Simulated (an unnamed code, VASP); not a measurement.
# SnO2 (P4_2/mnm) in two plane-wave programs, part 3 of 3

Wanted: the spread between two codes on one cell, functional and k mesh. The structure shown is the start of the unnamed-code relaxation below; VASP solves that cell, so the two are compared at the walk's first step.

VASP 6.6.1 and the unnamed code.

So far. Step 6 (VASP: single point, PBEsol, start cell, pair 2): The run ends at a pressure of 1.92 GPa, with forces up to 2.0 eV/Å.

## (9) VASP: single point, PBEsol, start cell, pair 3

Level of this step: PBEsol, spin-polarised from a ferromagnetic start; plane waves and PAW (Sn_d, O) (VASP).

The same cell, functional and mesh now go to VASP, with its own data sets.

INCAR

```
SYSTEM = Sn24O47
PREC = Accurate
ENCUT = 520
EDIFF = 1E-06
NELM = 200
ISMEAR = 0
SIGMA = 0.01
LREAL = Auto
ALGO = Normal
GGA = PS
NELECT = 617
NBANDS = 360
ISPIN = 2
MAGMOM = 0 0 0 0 0 0 0 0 0.01 0 0 0 0 0 0.01 0 0 0 0 0 0 0.02 0 0.02 0 0.01 0 0.01 0 0 0.01 0.03 0 0.01 0.01 0.02 0 0.02 0.01 0.01 0 0.02 0.02 0 0.02 0.02 0.02 0 0 0 0 0.05 0 0.01 0.01 0 0 0.01 0.01 0 0.01 0.01 0 0 0 0.02 0.01 0 0.01 0.03 0.01
LORBIT = 11
LWAVE = .FALSE.
LCHARG = .FALSE.
ISIF = 2
ISYM = 0
NUPDOWN = 1
LASPH = .TRUE.
GGA_COMPAT = .FALSE.
NCORE = 2
```

POSCAR

```
Sn24O47
1.0
    9.5356236445      0.0000000000      0.0000000000
    0.0000000000      9.5356236445      0.0000000000
    0.0000000000      0.0000000000      9.6357079698
Sn O
24 47
Direct
    0.2479124689      0.2529462246      0.1645961049
    0.0041947964      0.0004194796      0.9996886581
    0.2483319485      0.2523170051      0.5030247923
    0.9987415611      0.9961198133      0.3341736809
    0.2500098671      0.2458150707      0.8337737118
    0.9969587726      0.9988464310      0.6639885746
    0.2504293467      0.7477224632      0.1700964792
    0.0013633088      0.5026414820      0.9970941419
    0.2504293467      0.7539097880      0.5013643019
    0.9983220814      0.5033755713      0.3351077067
    0.2463394202      0.7514977800      0.8346039570
    0.9967490328      0.4999148643      0.6692813875
    0.7458348048      0.2492757777      0.1664641566
    0.4976077262      0.0025168779      0.0022831742
    0.7527562190      0.2473881193      0.4981471019
    0.5022220023      0.9968539027      0.3317867260
    0.7530708287      0.2484368184      0.8309716344
    0.4984466855      0.0038801867      0.6662717488
    0.7471981137      0.7476175933      0.1687473308
    0.4999148643      0.5037950510      0.0017642710
    0.7509734305      0.7477224632      0.5033361342
    0.4987612953      0.4960346776      0.3336547776
    0.7507636907      0.7538049181      0.8350190796
    0.4996002545      0.5031658315      0.6639885746
    0.0928098710      0.4023858473      0.1662565953
    0.4007079288      0.0940683099      0.1646998856
    0.1557318174      0.1530051997      0.0033209807
    0.3452317460      0.3505801114      0.0009340258
    0.0958510984      0.4036442863      0.4959677083
    0.4030150668      0.1009897240      0.5004302761
    0.1546831183      0.1537392891      0.3371833196
    0.3498460221      0.3443927867      0.3317867260
    0.0997312851      0.4004981889      0.8318018795
    0.4017566279      0.0980533665      0.8370946925
    0.1551025979      0.1501737121      0.6687624843
    0.3465950548      0.3469096646      0.6708380972
    0.0934390904      0.9053419390      0.1656339114
    0.4051124650      0.5991217998      0.1695775759
    0.1534246793      0.6533395436      0.0041512258
    0.3505801114      0.8487121872      0.9997924387
    0.0937537002      0.9045029797      0.4975244180
    0.1517467608      0.6528151941      0.3293997711
    0.3490070628      0.8500754961      0.3350039260
    0.0963754479      0.9005179231      0.8301413892
    0.4014420181      0.6000656290      0.8354342022
    0.1497542325      0.6507177958      0.6662717488
    0.3440781770      0.8499706262      0.6663755294
    0.5994364095      0.4010225385      0.1640772017
    0.9002033134      0.0982631063      0.1693700146
    0.6535492834      0.1526905900      0.0041512258
    0.8431540820      0.3484827132      0.9989621935
    0.5992266697      0.4062660340      0.4985622245
    0.9071247275      0.0956413586      0.5000151535
    0.6497739667      0.1534246793      0.3358341712
    0.8427346023      0.3473291442      0.3331358744
    0.5963951821      0.4013371482      0.8370946925
    0.9010422727      0.0932293506      0.8330472473
    0.6547028525      0.1494396227      0.6678284585
    0.8435735616      0.3494265424      0.6662717488
    0.5987023201      0.9064955080      0.1684359888
    0.9028250612      0.5948221335      0.1703040405
    0.6512421454      0.6493544870      0.9996886581
    0.8460904395      0.8503901058      0.0020756129
    0.5981779706      0.8997838337      0.4978357600
    0.8991546143      0.5966049219      0.4988735664
    0.6522908445      0.6548077224      0.3296073324
    0.8499706262      0.8444125209      0.3345888034
    0.5985974502      0.9007276629      0.8362644473
    0.9002033134      0.5990169299      0.8311791957
    0.6566953808      0.6543882427      0.6648188198
    0.8453563501      0.8436784315      0.6689700456
```

KPOINTS

```
Points of the shifted mesh
1
Reciprocal
 0.2500000000  0.2500000000  0.2500000000 1
```

PAW data sets: Sn_d and O (PBE family, release 64).

On the command line:

```bash
mpirun -np 8 vasp_std
```

Numbers of over 12 decimals in the logs are rounded to 6 here.

Log:

```text
[... set-up lines as in an earlier step ...]
 entering main loop
       N       E                     dE             d eps       ncg     rms          rms(c)
DAV:   1     0.138144091907E+05    0.13814E+05   -0.23064E+05  1440   0.271E+03
DAV:   2     0.298219569627E+04   -0.10832E+05   -0.10420E+05  1440   0.860E+02
DAV:   3    -0.952591560379E+02   -0.30775E+04   -0.29127E+04  1504   0.350E+02
DAV:   4    -0.515510414754E+03   -0.42025E+03   -0.41053E+03  1672   0.136E+02
DAV:   5    -0.536722243820E+03   -0.21212E+02   -0.20944E+02  1744   0.301E+01BRMIX: very serious problems
 the old and the new charge density differ
 old charge density:   618.00000 new  617.00000
    0.500E+01
DAV:   6    -0.471570207373E+03    0.65152E+02   -0.24296E+02  2200   0.725E+01    0.188E+01
DAV:   7    -0.473133686626E+03   -0.15635E+01   -0.30785E+01  1584   0.101E+01    0.115E+01
DAV:   8    -0.472749129184E+03    0.38456E+00   -0.51933E+00  1976   0.749E+00    0.331E+00
DAV:   9    -0.472470571103E+03    0.27856E+00   -0.13576E+00  2040   0.510E+00    0.632E-01
[...]
DAV:  14    -0.472487380789E+03   -0.13946E-04   -0.17173E-04  1968   0.525E-02    0.173E-02
DAV:  15    -0.472487380982E+03   -0.19284E-06   -0.26730E-05  1688   0.175E-02    0.101E-02
DAV:  16    -0.472487381106E+03   -0.12419E-06   -0.81623E-06  1568   0.141E-02
   1 F= -.47248738E+03 E0= -.47248738E+03  d E =-.717938E-17  mag=     1.0000
```

OUTCAR, selected parts (step 9):

```text
  FREE ENERGIE OF THE ION-ELECTRON SYSTEM (eV)
  ---------------------------------------------------
  free  energy   TOTEN  =      -472.4873811058 eV

  energy  without entropy=     -472.4873811058  energy(sigma->0) =     -472.48738111

 magnetization (x)
# of ion       s       p       d       tot
------------------------------------------
    1        0.001   0.001   0.001   0.003
    2        0.001   0.000   0.000   0.001
    3        0.000  -0.001  -0.000  -0.001
    4       -0.000   0.001  -0.000   0.000
    5        0.002   0.001   0.001   0.004
    6       -0.000   0.001  -0.000   0.001
    7        0.001  -0.001   0.000   0.001
    8        0.000  -0.000   0.000   0.000
    9        0.020   0.023   0.012   0.055
   10        0.001  -0.000   0.000   0.001
   11        0.001  -0.001   0.000   0.000
   12        0.001   0.000   0.000   0.001
   13        0.000  -0.000   0.000   0.000
[...]
--------------------------------------------------
tot          0.121   0.516   0.052   0.688
```

The run ends at a pressure of -1.27 GPa, with forces up to 2.5 eV/Å.

## (10) Side by side

What differs besides the data sets and the points named for the pairs above, as far as they apply: VASP starts from the moments at which the unnamed code ended. Total energies have different zeros and are not compared.

Forces on 9 of the 71 atoms, those with the largest forces and the largest differences (eV/Å; atoms numbered as in POSCAR):

| atom | unnamed code x, y, z | VASP x, y, z |
| --- | --- | --- |
| Sn4 | 0.008, 1.167, -1.061 | 0.024, 1.167, -1.069 |
| Sn7 | 0.000, 1.163, -1.206 | -0.003, 1.189, -1.198 |
| Sn21 | 0.162, 0.820, -1.249 | 0.182, 0.815, -1.265 |
| Sn22 | 1.257, -0.323, -1.639 | 1.259, -0.311, -1.606 |
| Sn24 | 0.708, -0.852, 2.231 | 0.699, -0.820, 2.224 |
| O26 | -0.284, 0.386, 0.692 | -0.320, 0.418, 0.710 |
| O48 | -0.980, 0.888, 0.683 | -0.988, 0.897, 0.684 |
| O50 | -0.204, -0.192, -0.858 | -0.228, -0.222, -0.883 |
| O66 | -0.891, -0.694, 1.218 | -0.925, -0.722, 1.252 |

The forces differ by 15 meV/Å r.m.s., which is 2.5 % of the r.m.s. force of 0.590 eV/Å (both taken over all components). Moments aren't recorded for both runs of this pair, so they may hold unlike magnetic states. The cell carries a charge of +1 e against a uniform background, so its pressure also hangs on how the neutralising background is counted, and in a defect's cell a gap may be the spacing between its levels.

## (11) Summary of results

| Quantity | Value |
| --- | --- |
| r.m.s. force difference (single point, PBEsol, start cell, pair 1) | 2.3 % of the r.m.s. force |
| r.m.s. force difference (single point, PBEsol, start cell, pair 2) | 2.8 % of the r.m.s. force |
| r.m.s. force difference (single point, PBEsol, start cell, pair 3) | 2.5 % of the r.m.s. force |

In words: The r.m.s. force difference is 2.8 % of the r.m.s. force (single point, PBEsol, start cell, pair 2), within the 3 % picked in this series as the mark of a large difference. 6 further pairs of this series are not shown here. Such differences can come from data sets, numerical settings and the points named under the comparisons, not from the functional's error against experiment.

[Lines on the potential files, build, host, timing and source positions are cut from VASP's logs without a mark.]

[Logs are printed without paths, hosts, clocks, repeated set-up lines and the standing remarks that a program may print on its own settings, such as how far it seeks lower states.]

[Hosts, paths, dates, database ids (printed as entryN), source tags and the programs' standing remarks are cut or masked in the printed files.]

[VASP runs that did not converge can be left out without a line of their own.]
